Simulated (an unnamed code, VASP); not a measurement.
# Al38P12O87 (glassy 76Al2O3-24P2O5 (mol %)): VASP beside the unnamed code

Wanted: the spread between two codes on one cell, functional and k mesh. The cell is taken from a series of runs on this material, whose earlier steps may have relaxed, scaled, displaced or heated it; both programs get it as it stands.

Method: plane waves, with VASP 6.6.1 beside it; PBE, in the unnamed code.

### Step 1. The starting structure

The cell holds 137 atoms: 38 Al, 12 P and 87 O. Its edges and angles: a = 11.638 Å, b = 11.638 Å, c = 11.638 Å, α = 90.0°, β = 90.0°, γ = 90.0°. As first built, before any earlier steps moved the atoms or strained the cell (in the runner's words): 137 atoms (38 Al, 12 P, 87 O) placed at random at 2.77 g/cm^3, melted at 4000 K for 10 ps at fixed volume with the Morse and Coulomb pair potential with partial charges (Pedone, Malavasi, Menziani, Cormack and Segre, J. Phys. Chem. B 110, 11780 (2006)). Quenched from 4000 K to 300 K at 50 K/ps and fixed volume, held 10 ps at zero pressure.

### Step 2. VASP: single point, PBE

A single point takes one fixed geometry, so differences don't come from the geometry; what else differs is listed under the comparison.

Lines of VASP's logs that name or quote its potential files are left out.

INCAR reads:

```
SYSTEM = Al38P12O87
PREC = Accurate
ENCUT = 600
EDIFF = 1E-06
NELM = 120
ISMEAR = 0
SIGMA = 0.01
LREAL = Auto
ALGO = Normal
GGA = PE
NBANDS = 443
LORBIT = 11
LWAVE = .FALSE.
LCHARG = .FALSE.
ISIF = 2
LASPH = .TRUE.
GGA_COMPAT = .FALSE.
EFERMI = MIDGAP
```

POSCAR reads:

```
Al38P12O87
1.0
   11.6375400000      0.0000000000      0.0000000000
    0.0000000000     11.6375400000      0.0000000000
    0.0000000000      0.0000000000     11.6375400000
Al P O
38 12 87
Direct
    0.6860100000      0.1019400000      0.4271900000
    0.8803200000      0.0069000000      0.5712300000
    0.0945400000      0.3973000000      0.3436900000
    0.6137300000      0.3317700000      0.5477800000
    0.8331400000      0.4834000000      0.5786900000
    0.1054200000      0.0797200000      0.1416400000
    0.0898700000      0.0469300000      0.7107500000
    0.1298800000      0.2185900000      0.5291700000
    0.9090500000      0.4487600000      0.0159200000
    0.5433800000      0.9917400000      0.9222400000
    0.2890200000      0.8401900000      0.2734600000
    0.5052400000      0.2193400000      0.3311300000
    0.8715100000      0.7030100000      0.1540900000
    0.0093200000      0.8656700000      0.0243100000
    0.3214200000      0.0778000000      0.6062700000
    0.5051100000      0.4215500000      0.7871300000
    0.2998300000      0.1283200000      0.3322700000
    0.7188400000      0.8610700000      0.4422900000
    0.3708200000      0.2217800000      0.9428900000
    0.1302100000      0.2716900000      0.8668300000
    0.3646800000      0.7357000000      0.6206900000
    0.8791200000      0.6601900000      0.8829600000
    0.1984100000      0.0121800000      0.9163800000
    0.1444800000      0.3292700000      0.0944200000
    0.4998800000      0.1877600000      0.7472900000
    0.7308400000      0.8630000000      0.7413800000
    0.8014200000      0.0151400000      0.9575200000
    0.9904500000      0.8577600000      0.7944500000
    0.8718100000      0.2568200000      0.6122500000
    0.0899100000      0.5972000000      0.9664500000
[... 101 atom lines left out ...]
    0.6891100000      0.9624100000      0.8608500000
    0.5089700000      0.1363300000      0.8868700000
    0.9301900000      0.8395200000      0.1456700000
    0.1046600000      0.5713800000      0.6198000000
    0.2039400000      0.5943600000      0.8660200000
    0.8207200000      0.3791400000      0.9128600000
```

KPOINTS reads:

```
Automatic mesh
0
Gamma
1 1 1
0 0 0
```

Potentials, in the order of the species: Al, P and O (PBE family, release 64).

Launch:

```bash
$ export OMP_NUM_THREADS=3
$ mpirun -np 1 vasp_gam
```

Numbers of over 12 decimals in the logs are rounded to 6 here.

The log of the run:

```text
[banner, memory and clock lines left out]
running    1 mpi-ranks, on    1 nodes
[...]
Offloading initialized ...    1 GPUs detected
[...]
LDA part: xc-table for (Slater+PW92), standard interpolation
 POSCAR, INCAR and KPOINTS ok, starting setup
[...]
entering main loop
       N       E                     dE             d eps       ncg     rms          rms(c)
DAV:   1     0.670500582109E+04    0.67050E+04   -0.45093E+05   894   0.175E+03
DAV:   2    -0.567014887387E+03   -0.72720E+04   -0.70317E+04  1089   0.394E+02
DAV:   3    -0.113723845520E+04   -0.57022E+03   -0.56616E+03  1036   0.116E+02
DAV:   4    -0.114879551456E+04   -0.11557E+02   -0.11503E+02  1052   0.178E+01
[...]
DAV:  17    -0.100444947007E+04    0.25261E-04   -0.26165E-04  1060   0.415E-02    0.265E-02
DAV:  18    -0.100444946551E+04    0.45580E-05   -0.63560E-05  1036   0.176E-02    0.123E-02
DAV:  19    -0.100444946594E+04   -0.43537E-06   -0.83690E-06  1044   0.512E-03
   1 F= -.10044495E+04 E0= -.10044495E+04  d E =0.000000E+00
```

OUTCAR, selected parts (step 2):

```text
  FREE ENERGIE OF THE ION-ELECTRON SYSTEM (eV)
  ---------------------------------------------------
  free  energy   TOTEN  =     -1004.4494659443 eV

  energy  without entropy=    -1004.4494659443  energy(sigma->0) =    -1004.44946594

[... 2 further parts left out ...]
[key lines of the parts left out:]
E-fermi :   5.0040
```

The run ends at a pressure of 3.59 GPa, with forces up to 0.33 eV/Å.

### Step 3. The unnamed code: single point, PBE

The unnamed code runs on its PAW soft_1 files.

The same cell, functional and mesh now go to the unnamed code, which takes its cutoff from its data sets.

input.yaml reads:

```yaml
crystal:
  lattice:
    - [11.63754, 0.0, 0.0]
    - [0.0, 11.63754, 0.0]
    - [0.0, 0.0, 11.63754]
  atoms:
    - { symbol: Al, position: [0.68601, 0.10194, 0.42719] }
    - { symbol: Al, position: [0.88032, 0.0069, 0.57123] }
    - { symbol: Al, position: [0.09454, 0.3973, 0.34369] }
    - { symbol: Al, position: [0.61373, 0.33177, 0.54778] }
    - { symbol: Al, position: [0.83314, 0.4834, 0.57869] }
    - { symbol: Al, position: [0.10542, 0.07972, 0.14164] }
    - { symbol: Al, position: [0.08987, 0.04693, 0.71075] }
    - { symbol: Al, position: [0.12988, 0.21859, 0.52917] }
    - { symbol: Al, position: [0.90905, 0.44876, 0.01592] }
    - { symbol: Al, position: [0.54338, 0.99174, 0.92224] }
    - { symbol: Al, position: [0.28902, 0.84019, 0.27346] }
    - { symbol: Al, position: [0.50524, 0.21934, 0.33113] }
    - { symbol: Al, position: [0.87151, 0.70301, 0.15409] }
    - { symbol: Al, position: [0.00932, 0.86567, 0.02431] }
    - { symbol: Al, position: [0.32142, 0.0778, 0.60627] }
    - { symbol: Al, position: [0.50511, 0.42155, 0.78713] }
    - { symbol: Al, position: [0.29983, 0.12832, 0.33227] }
    - { symbol: Al, position: [0.71884, 0.86107, 0.44229] }
    - { symbol: Al, position: [0.37082, 0.22178, 0.94289] }
    - { symbol: Al, position: [0.13021, 0.27169, 0.86683] }
    - { symbol: Al, position: [0.36468, 0.7357, 0.62069] }
    - { symbol: Al, position: [0.87912, 0.66019, 0.88296] }
    - { symbol: Al, position: [0.19841, 0.01218, 0.91638] }
    - { symbol: Al, position: [0.14448, 0.32927, 0.09442] }
    - { symbol: Al, position: [0.49988, 0.18776, 0.74729] }
    - { symbol: Al, position: [0.73084, 0.863, 0.74138] }
    - { symbol: Al, position: [0.80142, 0.01514, 0.95752] }
    - { symbol: Al, position: [0.99045, 0.85776, 0.79445] }
    - { symbol: Al, position: [0.87181, 0.25682, 0.61225] }
    - { symbol: Al, position: [0.08991, 0.5972, 0.96645] }
[... 101 atom lines left out ...]
    - { symbol: O, position: [0.68911, 0.96241, 0.86085] }
    - { symbol: O, position: [0.50897, 0.13633, 0.88687] }
    - { symbol: O, position: [0.93019, 0.83952, 0.14567] }
    - { symbol: O, position: [0.10466, 0.57138, 0.6198] }
    - { symbol: O, position: [0.20394, 0.59436, 0.86602] }
    - { symbol: O, position: [0.82072, 0.37914, 0.91286] }
kpoints:
  mp_grid: { grid: [1, 1, 1] }
hamiltonian:
  xc: pbe
  pseudopotentials: { kind: paw, paw: { folder: soft_1 } }
scf:
  occupations: { method: fixed }
output:
  forces: true
  stress: true
  populations: true
  dos:
    method: { smearing: { sigma: 0.15 } }
    de: 0.1
    projected: { site_lists: { Al: [Al], O: [O], P: [P] } }
  eigenvalues: true
```

Launch:

```bash
$ dft run input.yaml --threads 4 --pin off --max-ram 8192MiB --backend cpu --events-out ev --progress --plain --runs-dir out
```

The log of the run:

```text
Engine: dft, x86_64-unknown-linux-gnu
Pseudopotentials: kind: paw
Pseudopotential: Al, paw, valence charge 3, recommended cutoff 420 eV (normal), soft_1/Al.paw
Pseudopotential: P, paw, valence charge 5, recommended cutoff 420 eV (normal), soft_1/P.paw
Pseudopotential: O, paw, valence charge 6, recommended cutoff 420 eV (normal), soft_1/O.paw
Functional definition: PBE
  parameter kappa = 0.804
  parameter beta = 0.066725
  exchange = pbe_x(kappa = kappa, mu = beta*pi^2/3)
  correlation = pbe_c(beta = beta)
Crystal: 137 atoms, lattice volume = 1576.099 Å³
Basis set: ecut = 420 eV, 31031 PW (Γ), exchange–correlation on 160×160×160 points (8 copies of the dense FFT grid, shifted against one another)
Bands: 485, of which v1, the nominal top of the filled ones, is band 348 counted from 1 (347 counted from 0)
Symmetry: 1 space group operations
Space group: P1 (ITA 1), of the structure as read, at distance tolerance 1.2e-4 Å
k-points: 1
Non-local potential: Al, projectors of the file, l = 0: 2, l = 1: 2, l = 2: 1
Non-local potential: P, projectors of the file, l = 0: 2, l = 1: 2, l = 2: 1
Non-local potential: O, projectors of the file, l = 0: 2, l = 1: 2, l = 2: 1
PAW form: soft (Blöchl's): semilocal exchange-correlation on the pseudo side does not see the compensation charge
PAW one-centre angular grid: Al, 110 points (default); XC on 64 Gauss nodes
PAW one-centre angular grid: P, 110 points (default); XC on 64 Gauss nodes
PAW one-centre angular grid: O, 110 points (default); XC on 64 Gauss nodes
Initial density: superposition of atomic densities (chi_scale 0.1, normalization cell, long waves kept (reshape's long-wave potential 0.60 eV rms))
Initial wavefunctions: pseudopotential atomic-orbital guess
Functional: x = pbe(κ = 0.804, μ = 0.219515), c = pbe(β = 0.066725)
SCF iter   1: F=—  HF=-79086.066401 eV  |F-HF|=—  |Δ(HF+E_count)|=         —  Δρ=1.34e-1  dr2=2.76e2  ethr=3.10e-3  ⟨swp⟩=5.0  Hψ=1777  notcnv=0  defer=134
preconditioner: auto → Resta (q_TF=auto, 2.381 Å⁻¹)  ε∞=3.0  [insulator: Δε(μ)=4.011 eV  Ē_g=17.367 eV  n_scr=364 (ndim 8)  ℏωp=24.7 eV  f_vac=0.020  ε∞_Penn≈3.0]
SCF iter   2: F=—  HF=-79011.423497 eV  |F-HF|=—  |Δ(HF+E_count)|=    7.46e1  Δρ=4.55e-2  dr2=1.85e1  ethr=3.10e-3  ⟨swp⟩=5.0  Hψ=1164  notcnv=0  defer=134
SCF iter   3: F=—  HF=-79008.543952 eV  |F-HF|=—  |Δ(HF+E_count)|=    2.88e0  Δρ=2.26e-2  dr2=5.99e0  ethr=2.66e-3  ⟨swp⟩=2.0  Hψ=562  notcnv=0  defer=133
SCF iter   4: F=—  HF=-79008.097192 eV  |F-HF|=—  |Δ(HF+E_count)|=   4.47e-1  Δρ=5.20e-3  dr2=3.28e-1  ethr=8.61e-4  ⟨swp⟩=4.0  Hψ=626  notcnv=0  defer=135
SCF iter   5: F=—  HF=-79008.082738 eV  |F-HF|=—  |Δ(HF+E_count)|=   1.45e-2  Δρ=2.03e-3  dr2=5.42e-2  ethr=4.71e-5  ⟨swp⟩=3.0  Hψ=900  notcnv=0  defer=135
SCF iter   6: F=—  HF=-79008.110382 eV  |F-HF|=—  |Δ(HF+E_count)|=   2.76e-2  Δρ=6.72e-4  dr2=7.12e-3  ethr=7.79e-6  ⟨swp⟩=3.0  Hψ=632  notcnv=0  defer=135
SCF iter   7: F=—  HF=-79008.114511 eV  |F-HF|=—  |Δ(HF+E_count)|=   4.13e-3  Δρ=2.94e-4  dr2=1.28e-3  ethr=1.02e-6  ⟨swp⟩=3.0  Hψ=841  notcnv=0  defer=135
SCF iter   8: F=—  HF=-79008.115057 eV  |F-HF|=—  |Δ(HF+E_count)|=   5.46e-4  Δρ=7.11e-5  dr2=9.94e-5  ethr=1.84e-7  ⟨swp⟩=3.0  Hψ=703  notcnv=0  defer=135
SCF iter   9: F=—  HF=-79008.115596 eV  |F-HF|=—  |Δ(HF+E_count)|=   5.39e-4  Δρ=4.72e-5  dr2=2.75e-5  ethr=1.43e-8  ⟨swp⟩=3.0  Hψ=836  notcnv=0  defer=135
SCF iter  10: F=—  HF=-79008.115600 eV  |F-HF|=—  |Δ(HF+E_count)|=   3.19e-6  Δρ=1.61e-5  dr2=3.63e-6  ethr=3.95e-9  ⟨swp⟩=3.0  Hψ=750  notcnv=0  defer=135
SCF iter  11: F=—  HF=-79008.115601 eV  |F-HF|=—  |Δ(HF+E_count)|=   1.74e-6  Δρ=4.08e-6  dr2=3.32e-7  ethr=5.21e-10  ⟨swp⟩=3.0  Hψ=839  notcnv=0  defer=135
SCF iter  12: F=—  HF=-79008.115602 eV  |F-HF|=—  |Δ(HF+E_count)|=   4.48e-7  Δρ=3.40e-6  dr2=1.46e-7  ethr=1.44e-11  ⟨swp⟩=21.0  Hψ=4260  notcnv=0
SCF iter  13: F=-79008.115602 eV  HF=-79008.115602 eV  |F-HF|=4.95e-9  |Δ(HF+E_count)|=   8.63e-9  Δρ=9.88e-7  dr2=1.10e-8  ethr=1.44e-11  ⟨swp⟩=4.0  Hψ=1443  notcnv=0
SCF 1 converged in 13 iterations: F = -79008.115602 eV  dr2 = 1.10e-8
  greatest PAW one-centre occupation: 0.867 electrons in one spin orbital (limit 2), on the O atom at site 74 (counted from 0), in its partial waves of l = 0
SCF converged after 13 iterations
Free energy (F): -79008.115602 eV
Harris-Foulkes:  -79008.115602 eV  (|F-HF|=4.95e-9)
Internal energy: -79008.115602 eV  (E = F + TS)
E sigma→0 (E₀):  -79008.115602 eV
Fermi energy:    4.387198 eV
--- Per-component energies (eV) ---
  E_band       = -1979.914345
  E_kinetic    = 16824.932338
  E_local      = -40978.028596  (includes V_loc(G=0)·N_el)
  E_nonlocal   = 5287.251089
  E_hartree    = 15442.645211
  E_xc         = -8635.449344
  E_vxc        = -9918.605043  (∫ρ·V_xc dr)
  E_paw        = -38760.115838  (= ΣΔE_a)
  E_vpaw       = -4080.830270  (= ΣTr[D̂ρ^β])
[...]
atom 126  O      0.16955086    -0.06294295    -0.00365325
  atom 127  O     -0.03323750     0.08160383    -0.02774151
  atom 128  O     -0.03777767     0.02271279     0.00737565
  atom 129  O     -0.04132673     0.12473912     0.08767913
  atom 130  O     -0.00906892    -0.03796072     0.00931136
  atom 131  O      0.05646060     0.06746250     0.00880451
  atom 132  O      0.01814299     0.02605028     0.03154369
  atom 133  O      0.04020323    -0.13154635    -0.02922644
  atom 134  O     -0.00282470     0.19154248    -0.02340681
  atom 135  O     -0.01740728     0.03995621     0.00707486
  atom 136  O     -0.04422006     0.02347885     0.02892918
  atom 137  O      0.03369097    -0.07657362    -0.01074791
  max |Σ_I F_I| component: 7.78e-5 eV/Å
--- Stress (GPa, compression-positive) ---
        4.210944       1.551829      -0.898230
        1.551829       4.262369       0.245545
       -0.898233       0.245543       4.140056
  P = ⅓ Tr σ = 4.2045 GPa (42.045 kbar)
--- Band table (eV) ---
  k-point 0: bands = [... 344 lower, 4.2489, 4.2761, 4.3338, 4.3872, 8.3968, 9.6685, 9.7891, 9.8968, ... 133 higher]
--- Löwdin populations: 137 sites ---
  site symbol       q [e]
     0     Al      1.6530
     1     Al      1.6459
     2     Al      1.6626
     3     Al      1.6187
     4     Al      1.5989
     5     Al      1.6612
     6     Al      1.6756
     7     Al      1.6727
     8     Al      1.6343
     9     Al      1.6518
    10     Al      1.6069
    11     Al      1.6752
    12     Al      1.6318
    13     Al      1.6669
    14     Al      1.6693
    15     Al      1.6742
    16     Al      1.6911
    17     Al      1.6512
    18     Al      1.6726
    19     Al      1.6487
    20     Al      1.5849
    21     Al      1.6700
    22     Al      1.5941
    23     Al      1.6751
[...]
129      O      6.7536
   130      O      6.7634
   131      O      6.8212
   132      O      6.8426
   133      O      6.8584
   134      O      6.7559
   135      O      6.7727
   136      O      6.7448
  spilling = 0.011515 (of n_electrons = 696.000000)
```

The job ended after 18 s (4 threads of Intel Xeon Platinum 8488C (Sapphire Rapids), shared host; peak memory 2.4 GiB).

### Step 4. Comparison

Known differences besides the potentials themselves: fixed occupations in the unnamed code, narrow Gaussian smearing in VASP; the cutoff is 420 eV in the unnamed code and 600 eV in VASP (PREC = Accurate, projectors in real space). Total energies have different zeros and are not compared.

The two programs side by side:

```tsv
quantity	unnamed code	VASP	difference
pressure (GPa)	4.20	3.59	+0.62
gap on the k mesh (eV)	4.010	3.994	+0.016
```

Forces on 10 of the 137 atoms, those with the largest forces and the largest differences (eV/Å; atoms numbered as in POSCAR):

```tsv
atom	unnamed code x, y, z	VASP x, y, z
Al6	0.240, 0.118, 0.080	0.227, 0.078, 0.089
Al26	0.044, -0.294, -0.028	0.034, -0.282, -0.037
Al31	-0.162, 0.096, 0.225	-0.160, 0.103, 0.230
Al38	0.020, -0.200, 0.083	-0.002, -0.241, 0.123
O60	-0.024, -0.203, 0.053	0.011, -0.132, -0.041
O62	0.136, 0.063, -0.189	0.189, 0.116, -0.250
O88	-0.153, 0.180, 0.029	-0.191, 0.259, 0.021
O102	-0.017, 0.046, -0.062	-0.042, 0.085, 0.048
O108	-0.002, 0.107, -0.027	-0.057, 0.026, -0.114
O125	-0.131, -0.200, -0.085	-0.153, -0.242, -0.082
```

The forces differ by 36 meV/Å r.m.s., which is 41.5 % of the r.m.s. force of 0.087 eV/Å (both taken over all components). A gap on the mesh is an upper bound, since the band edges may lie between its points.

### Step 5. What came out

```yaml
r_m_s_force_difference_single_point_pbe: 36 meV/Å
difference_in_pressure_single_point_pbe: 0.62 GPa
```

**Reading.** The r.m.s. force difference is 36 meV/Å (single point, PBE), beyond the 12 meV/Å picked in this series as the mark of a large difference. What causes the difference of the single point, PBE pair stays open here. How closely two codes agree says nothing of how well the functional describes the real material.

[Lines on the potential files, build, host, timing and source positions are cut from VASP's logs without a mark.]

[Logs are printed without paths, hosts, clocks, repeated set-up lines and the standing remarks that a program may print on its own settings, such as how far it seeks lower states.]

[Hosts, paths, dates, database ids (printed as entryN), source tags and the programs' standing remarks are cut or masked in the printed files.]

[VASP runs that did not converge can be left out without a line of their own.]
